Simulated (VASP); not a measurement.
# YB2Mo (Amm2) in VASP: single point with PBEsol

Aim: the single point of YB2Mo with PBEsol.

All numbers are computed with VASP 6.6.1; they aren't measurements. Logs are shortened: lines on timing, memory, paths and dates and some standing lists are left out, and cuts for length are marked.

## 1. The cell of the first run

Symmetry: Amm2, No. 38, orthorhombic system. Conventional cell: a = 3.142 Å, b = 3.345 Å, c = 10.224 Å, α = 90.00°, β = 90.00°, γ = 90.00°. Y (site symmetry mm2) has 7 B at 2.67 to 2.90 Å and 4 Y at 3.14 to 3.35 Å and 6 Mo at 3.22 to 3.25 Å within 3.5 Å. Within 2.4 Å of B (site symmetry mm2) lie 2 B at 1.78 Å and 2 Mo at 2.23 Å. Within 2.4 Å of B (site symmetry mm2) lie 2 B at 1.78 Å and 4 Mo at 2.38 Å. Within 3.0 Å of Mo (site symmetry mm2) lie 6 B at 2.23 to 2.38 Å.

## 2. Single point, PBEsol

INCAR reads:

```
SYSTEM = YB2Mo
  PREC = Accurate
  ENCUT = 500
  EDIFF = 1E-6
  ISMEAR = 0
  SIGMA = 0.15
  LREAL = .FALSE.
  LASPH = .TRUE.
  NELM = 120
  ALGO = Normal
  ISIF = 2
  LWAVE = .FALSE.
  LCHARG = .FALSE.
  GGA = PS
  NBANDS = 24
  GGA_COMPAT = .FALSE.
```

KPOINTS reads:

```
regular mesh
0
G
  7 7 7
  0 0 0
```

POSCAR reads:

```
YB2Mo
1.0
    3.1421860000      0.0000000000      0.0000000000
    0.0000000000      1.6726760000      5.1119170000
    0.0000000000     -1.6726760000      5.1119170000
Y B Mo
1 2 1
Direct
    0.0000000000      0.1571880000      0.1571880000
    0.5000000000      0.5233040000      0.5233040000
    0.0000000000      0.4407450000      0.4407450000
    0.5000000000      0.8787630000      0.8787630000
```

Potentials or basis: VASP PAW PBE potentials, release 64 (Y_sv, B, Mo_sv).

Command:

```sh
$ cat potpaw_PBE.64/Y_sv/POTCAR potpaw_PBE.64/B/POTCAR potpaw_PBE.64/Mo_sv/POTCAR > POTCAR
$ mpirun -np 1 vasp_std > vasp.out
```

OUTCAR:

```text
SYSTEM = YB2Mo
   PREC = Accurate
   ENCUT = 500
   EDIFF = 1E-6
   ISMEAR = 0
   LREAL = .FALSE.
   LASPH = .TRUE.
   NELM = 120
   ISIF = 2
   GGA = PS

 ion  position               nearest neighbor table
   1  0.000  0.157  0.157-   2 2.67   2 2.67   2 2.67   2 2.67   3 2.77   3 2.77   3 2.90   4 3.22
                             4 3.22   4 3.22   4 3.22   4 3.25   4 3.25
   2  0.500  0.523  0.523-   3 1.78   3 1.78   4 2.23   4 2.23   1 2.67   1 2.67   1 2.67   1 2.67

   3  0.000  0.441  0.441-   2 1.78   2 1.78   4 2.38   4 2.38   4 2.38   4 2.38   1 2.77   1 2.77
                             1 2.90
   4  0.500  0.879  0.879-   2 2.23   2 2.23   3 2.38   3 2.38   3 2.38   3 2.38   1 3.22   1 3.22
                             1 3.22   1 3.22   1 3.25   1 3.25

  LATTYP: Found a base centered orthorhombic cell.
 ALAT       =     3.3453520000
 B/A-ratio  =     3.0561310140
 C/A-ratio  =     0.9392691711

  Lattice vectors:

 A1 = (   0.0000000000,   1.6726760000,  -5.1119170000)
 A2 = (   0.0000000000,   1.6726760000,   5.1119170000)
 A3 = (   3.1421860000,   0.0000000000,   0.0000000000)

Analysis of symmetry for initial positions (statically):
=====================================================================
 Subroutine PRICEL returns:
 Original cell was already a primitive cell.

 Routine SETGRP: Setting up the symmetry group for a
 base centered orthorhombic supercell.

 Subroutine GETGRP returns: Found  4 space group operations
 (whereof  4 operations were pure point group operations)
 out of a pool of  8 trial point group operations.

The static configuration has the point symmetry C_2v.

Analysis of symmetry for dynamics (positions and initial velocities):
=====================================================================
 Subroutine PRICEL returns:
 Original cell was already a primitive cell.

 Routine SETGRP: Setting up the symmetry group for a
 base centered orthorhombic supercell.

 Subroutine GETGRP returns: Found  4 space group operations
 (whereof  4 operations were pure point group operations)
 out of a pool of  8 trial point group operations.

The dynamic configuration has the point symmetry C_2v.

 Subroutine INISYM returns: Found  4 space group operations
 (whereof  4 operations are pure point group operations),
 and found     1 'primitive' translations

----------------------------------------------------------------------------------------

                                     Primitive cell

  volume of cell :      53.7350

  direct lattice vectors                    reciprocal lattice vectors
     3.142186000  0.000000000  0.000000000     0.318249779  0.000000000  0.000000000
     0.000000000  1.672676000  5.111917000     0.000000000  0.298922206  0.097810665
     0.000000000 -1.672676000  5.111917000     0.000000000 -0.298922206  0.097810665

  length of vectors
     3.142186000  5.378618820  5.378618820     0.318249779  0.314517744  0.314517744

  position of ions in fractional coordinates (direct lattice)
     0.000000000  0.157188000  0.157188000
     0.500000000  0.523304000  0.523304000
     0.000000000  0.440745000  0.440745000
     0.500000000  0.878763000  0.878763000

  ion indices of the primitive-cell ions
   primitive index   ion index
                 1           1
                 2           2
                 3           3
                 4           4

----------------------------------------------------------------------------------------

 KPOINTS: regular mesh

Automatic generation of k-mesh.
 Grid dimensions read from file:
 generate k-points for:    7    7    7

 Generating k-lattice:

  Cartesian coordinates                     Fractional coordinates (reciprocal lattice)
     0.045464254  0.000000000  0.000000000     0.142857143  0.000000000  0.000000000
     0.000000000  0.042703172  0.013972952     0.000000000  0.142857143  0.000000000
     0.000000000 -0.042703172  0.013972952     0.000000000  0.000000000  0.142857143

  Length of vectors
     0.045464254  0.044931106  0.044931106

  Shift w.r.t. Gamma in fractional coordinates (k-lattice)
     0.000000000  0.000000000  0.000000000

 Subroutine IBZKPT returns following result:
 ===========================================

 Found     64 irreducible k-points:

 Following reciprocal coordinates:
            Coordinates               Weight
  0.000000  0.000000  0.000000      1.000000
  0.142857  0.000000  0.000000      2.000000
  0.285714  0.000000  0.000000      2.000000
  0.428571  0.000000  0.000000      2.000000
  0.000000  0.142857  0.000000      4.000000
  0.142857  0.142857  0.000000      8.000000
[... 16 lines left out ...]
  0.285714  0.285714  0.142857      8.000000
  0.428571  0.285714  0.142857      8.000000
 [... further k-points ...]
   k-points           NKPTS =     64   k-points in BZ     NKDIM =     64   number of bands    NBANDS=     24
   number of dos      NEDOS =    301   number of ions     NIONS =      4
   total plane-waves  NPLWV =  38400
   dimension x,y,z NGX =    24 NGY =   40 NGZ =   40
   dimension x,y,z NGXF=    48 NGYF=   80 NGZF=   80
   ions per type =               1   2   1
   NGX,Y,Z   is equivalent  to a cutoff of  12.70, 12.36, 12.36 a.u.
   NGXF,Y,Z  is equivalent  to a cutoff of  25.40, 24.73, 24.73 a.u.
 SYSTEM =  YB2Mo
   PREC   = accura    normal or accurate (medium, high low for compatibility)
   ISTART =      0    job   : 0-new  1-cont  2-samecut
   ICHARG =      2    charge: 1-file 2-atom 10-const
   ISPIN  =      1    spin polarized calculation?
   LNONCOLLINEAR =      F non collinear calculations
   LSORBIT =      F    spin-orbit coupling
   LASPH  =      T    aspherical Exc in radial PAW
   ENCUT  =  500.0 eV  36.75 Ry    6.06 a.u.   5.73  9.81  9.81*2*pi/ulx,y,z
   NELM   =    120;   NELMIN=  2; NELMDL= -5     # of ELM steps
   EDIFF  = 0.1E-05   stopping-criterion for ELM
   LREAL  =      F    real-space projection
   EDIFFG = 0.1E-04   stopping-criterion for IOM
   NSW    =      0    number of steps for IOM
   IBRION =     -1    ionic relax: 0-MD 1-quasi-New 2-CG
   NFREE  =      0    steps in history (QN), initial steepest desc. (CG)
   ISIF   =      2    stress and relaxation
   ISYM   =      2    0-nonsym 1-usesym 2-fastsym
   POTIM  = 0.5000    time-step for ionic-motion
   TEBEG  =    0.0;   TEEND  =   0.0 temperature during run
   PSTRESS=    0.0 pullay stress
   NELECT =      31.0000    total number of electrons
   NUPDOWN=      -1.0000    fix difference up-down
   EMIN   =  10.00;   EMAX   =-10.00  energy-range for DOS
   EFERMI =   0.00;   METHOD = LEGACY
   ISMEAR =     0;   SIGMA  =   0.15  broadening in eV -4-tet -1-fermi 0-gaus
   EFERMI_NEDOS =   21; number of points for ismear=-14 and -15
   IALGO  =     38    algorithm
   IMIX   =      4    mixing-type and parameters
     AMIX     =   0.40;   BMIX     =  1.00
     AMIX_MAG =   1.60;   BMIX_MAG =  1.00
  volume/ion in A,a.u.               =      13.43        90.66
  Fermi-wavevector in a.u.,A,eV,Ry     =   1.362834  2.575382 25.270318  1.857316
  Thomas-Fermi vector in A             =   2.489289
   LORBIT       =      0    0 simple, 1 ext, 2 COOP (PROOUT), +10 PAW based schemes
   GGA     = PS    functional components
   LHFCALC =     F    Hartree Fock is set to
   AEXX    =    0.0000 exact exchange contribution
   IVDW    =     0    specifies the selected vdW correction
   LEPSILON=     F    determine dielectric tensor
   LRPA    =     F    only Hartree local field effects (RPA)
 non-spin polarized calculation
 Gauss-broadening in eV      SIGMA  =   0.15
  energy-cutoff  :      500.00
  volume of cell :       53.74
 maximum number of plane-waves:      1375
 NGX is ok and might be reduce to    24
   NGX = 11   NGY = 19   NGZ = 19

 number of electron      31.0000001 magnetization

 Free energy of the ion-electron system (eV)
  ---------------------------------------------------
  ext. energy  EPLUGINS =         0.00000000
  ---------------------------------------------------
  free energy    TOTEN  =       -34.34349919 eV

  energy without entropy =      -34.32372323  energy(sigma->0) =      -34.33361121

 E-fermi :   6.9408     XC(G=0): -11.9756

 val. band max:        6.9271815553   @ k =   0.2857   0.1429   0.0000
 cond. band min:       6.9581739086   @ k =   0.1429   0.1429   0.1429
 fundamental gap:      0.0309923533
 Fermi energy:         6.9408222869

 k-point     1 :       0.0000    0.0000    0.0000
  band No.  band energies     occupation
      1     -53.6401      2.00000
      2     -34.4449      2.00000
      3     -27.7737      2.00000
      4     -27.7719      2.00000
      5     -27.6001      2.00000
      6     -14.5907      2.00000
[... 16 lines left out ...]
     23      13.2242      0.00000
     24      13.2923      0.00000

 k-point     2 :       0.1429    0.0000    0.0000
  band No.  band energies     occupation
      1     -53.6361      2.00000
      2     -34.4244      2.00000
      3     -27.7679      2.00000
      4     -27.7661      2.00000
      5     -27.6514      2.00000
      6     -14.5674      2.00000
[... 16 lines left out ...]
     23      13.7772      0.00000
     24      14.7576      0.00000

 k-point     3 :       0.2857    0.0000    0.0000
  band No.  band energies     occupation
      1     -53.6271      2.00000
      2     -34.3779      2.00000
      3     -27.7660      2.00000
      4     -27.7548      2.00000
      5     -27.7524      2.00000
      6     -14.8011      2.00000
[... 16 lines left out ...]
     23      13.8871      0.00000
     24      14.2975      0.00000
[... 514 lines left out ...]
 k-point    23 :       0.2857    0.2857    0.1429
  band No.  band energies     occupation
      1     -53.6252      2.00000
      2     -34.3677      2.00000
      3     -27.7881      2.00000
      4     -27.7631      2.00000
      5     -27.7476      2.00000
      6     -14.7796      2.00000
[... 16 lines left out ...]
     23      13.6713      0.00000
     24      14.3774      0.00000

 k-point    24 :       0.4286    0.2857    0.1429
  band No.  band energies     occupation
      1     -53.6180      2.00000
      2     -34.3298      2.00000
      3     -27.8528      2.00000
      4     -27.7772      2.00000
      5     -27.7386      2.00000
      6     -15.1144      2.00000
[... 16 lines left out ...]
     23      13.4320      0.00000
     24      14.7518      0.00000

 [... further k-points ...]

------------------------ aborting loop because EDIFF is reached ----------------------------------------

  FORCE on cell =-STRESS in cart. coord.  units (eV):
  Direction    XX          YY          ZZ          XY          YZ          ZX
  --------------------------------------------------------------------------------------
  -------------------------------------------------------------------------------------
  Total       -1.8128657     -2.2026534     -1.6463622      0.0000000      0.0000000      0.0000000
  in kB      -54.0528644    -65.6748720    -49.0883535      0.0000000      0.0000000      0.0000000
  external PRESSURE =     -56.2720300 kB  Pullay stress =       0.0000000 kB

 VOLUME and BASIS-vectors are now :
 -----------------------------------------------------------------------------
  energy-cutoff  :      500.00
  volume of cell :       53.74
      direct lattice vectors                 reciprocal lattice vectors
     3.142186000  0.000000000  0.000000000     0.318249779  0.000000000  0.000000000
     0.000000000  1.672676000  5.111917000     0.000000000  0.298922206  0.097810665
     0.000000000 -1.672676000  5.111917000     0.000000000 -0.298922206  0.097810665

 POSITION                                       TOTAL-FORCE (eV/Angst)
 -----------------------------------------------------------------------------------
      0.00000      0.00000      1.60706         0.000000      0.000000     -0.066182
      1.57109      0.00000      5.35017         0.000000      0.000000     -0.072665
      0.00000      0.00000      4.50610         0.000000      0.000000      0.013629
      1.57109      0.00000      8.98433         0.000000      0.000000      0.125218
 -----------------------------------------------------------------------------------
    total drift:                                0.000000      0.000000      0.000030

  FREE ENERGIE OF THE ION-ELECTRON SYSTEM (eV)
  ---------------------------------------------------
  free  energy   TOTEN  =       -34.3434991934 eV

  energy  without entropy=      -34.3237232309  energy(sigma->0) =      -34.33361121
```

Wall time 67 s (1 thread of Intel Xeon (Emerald Rapids), shared host); peak memory 0.26 GiB.

What came out:

| Quantity | Value |
| --- | --- |
| Free energy | -34.3435 eV |
| Pressure | -5.6 GPa |
| Largest force | 0.125 eV/Å |
| Band gap on the k mesh | zero (an odd number of electrons rules out a gap without spin polarisation) |

Forces on the atoms (eV/Å):
```
Y    0.000  0.000 -0.066
B    0.000  0.000 -0.073
B    0.000  0.000  0.014
Mo   0.000  0.000  0.125
```

Caveat: the cell stands under tension; the PAW data sets were made with another functional, which shifts forces and pressure a little; an odd number of electrons without spin polarisation forces a metal; a magnetic or distorted state may lie lower.

The gap in the log of VASP goes by the Fermi energy; the results here count the filled bands.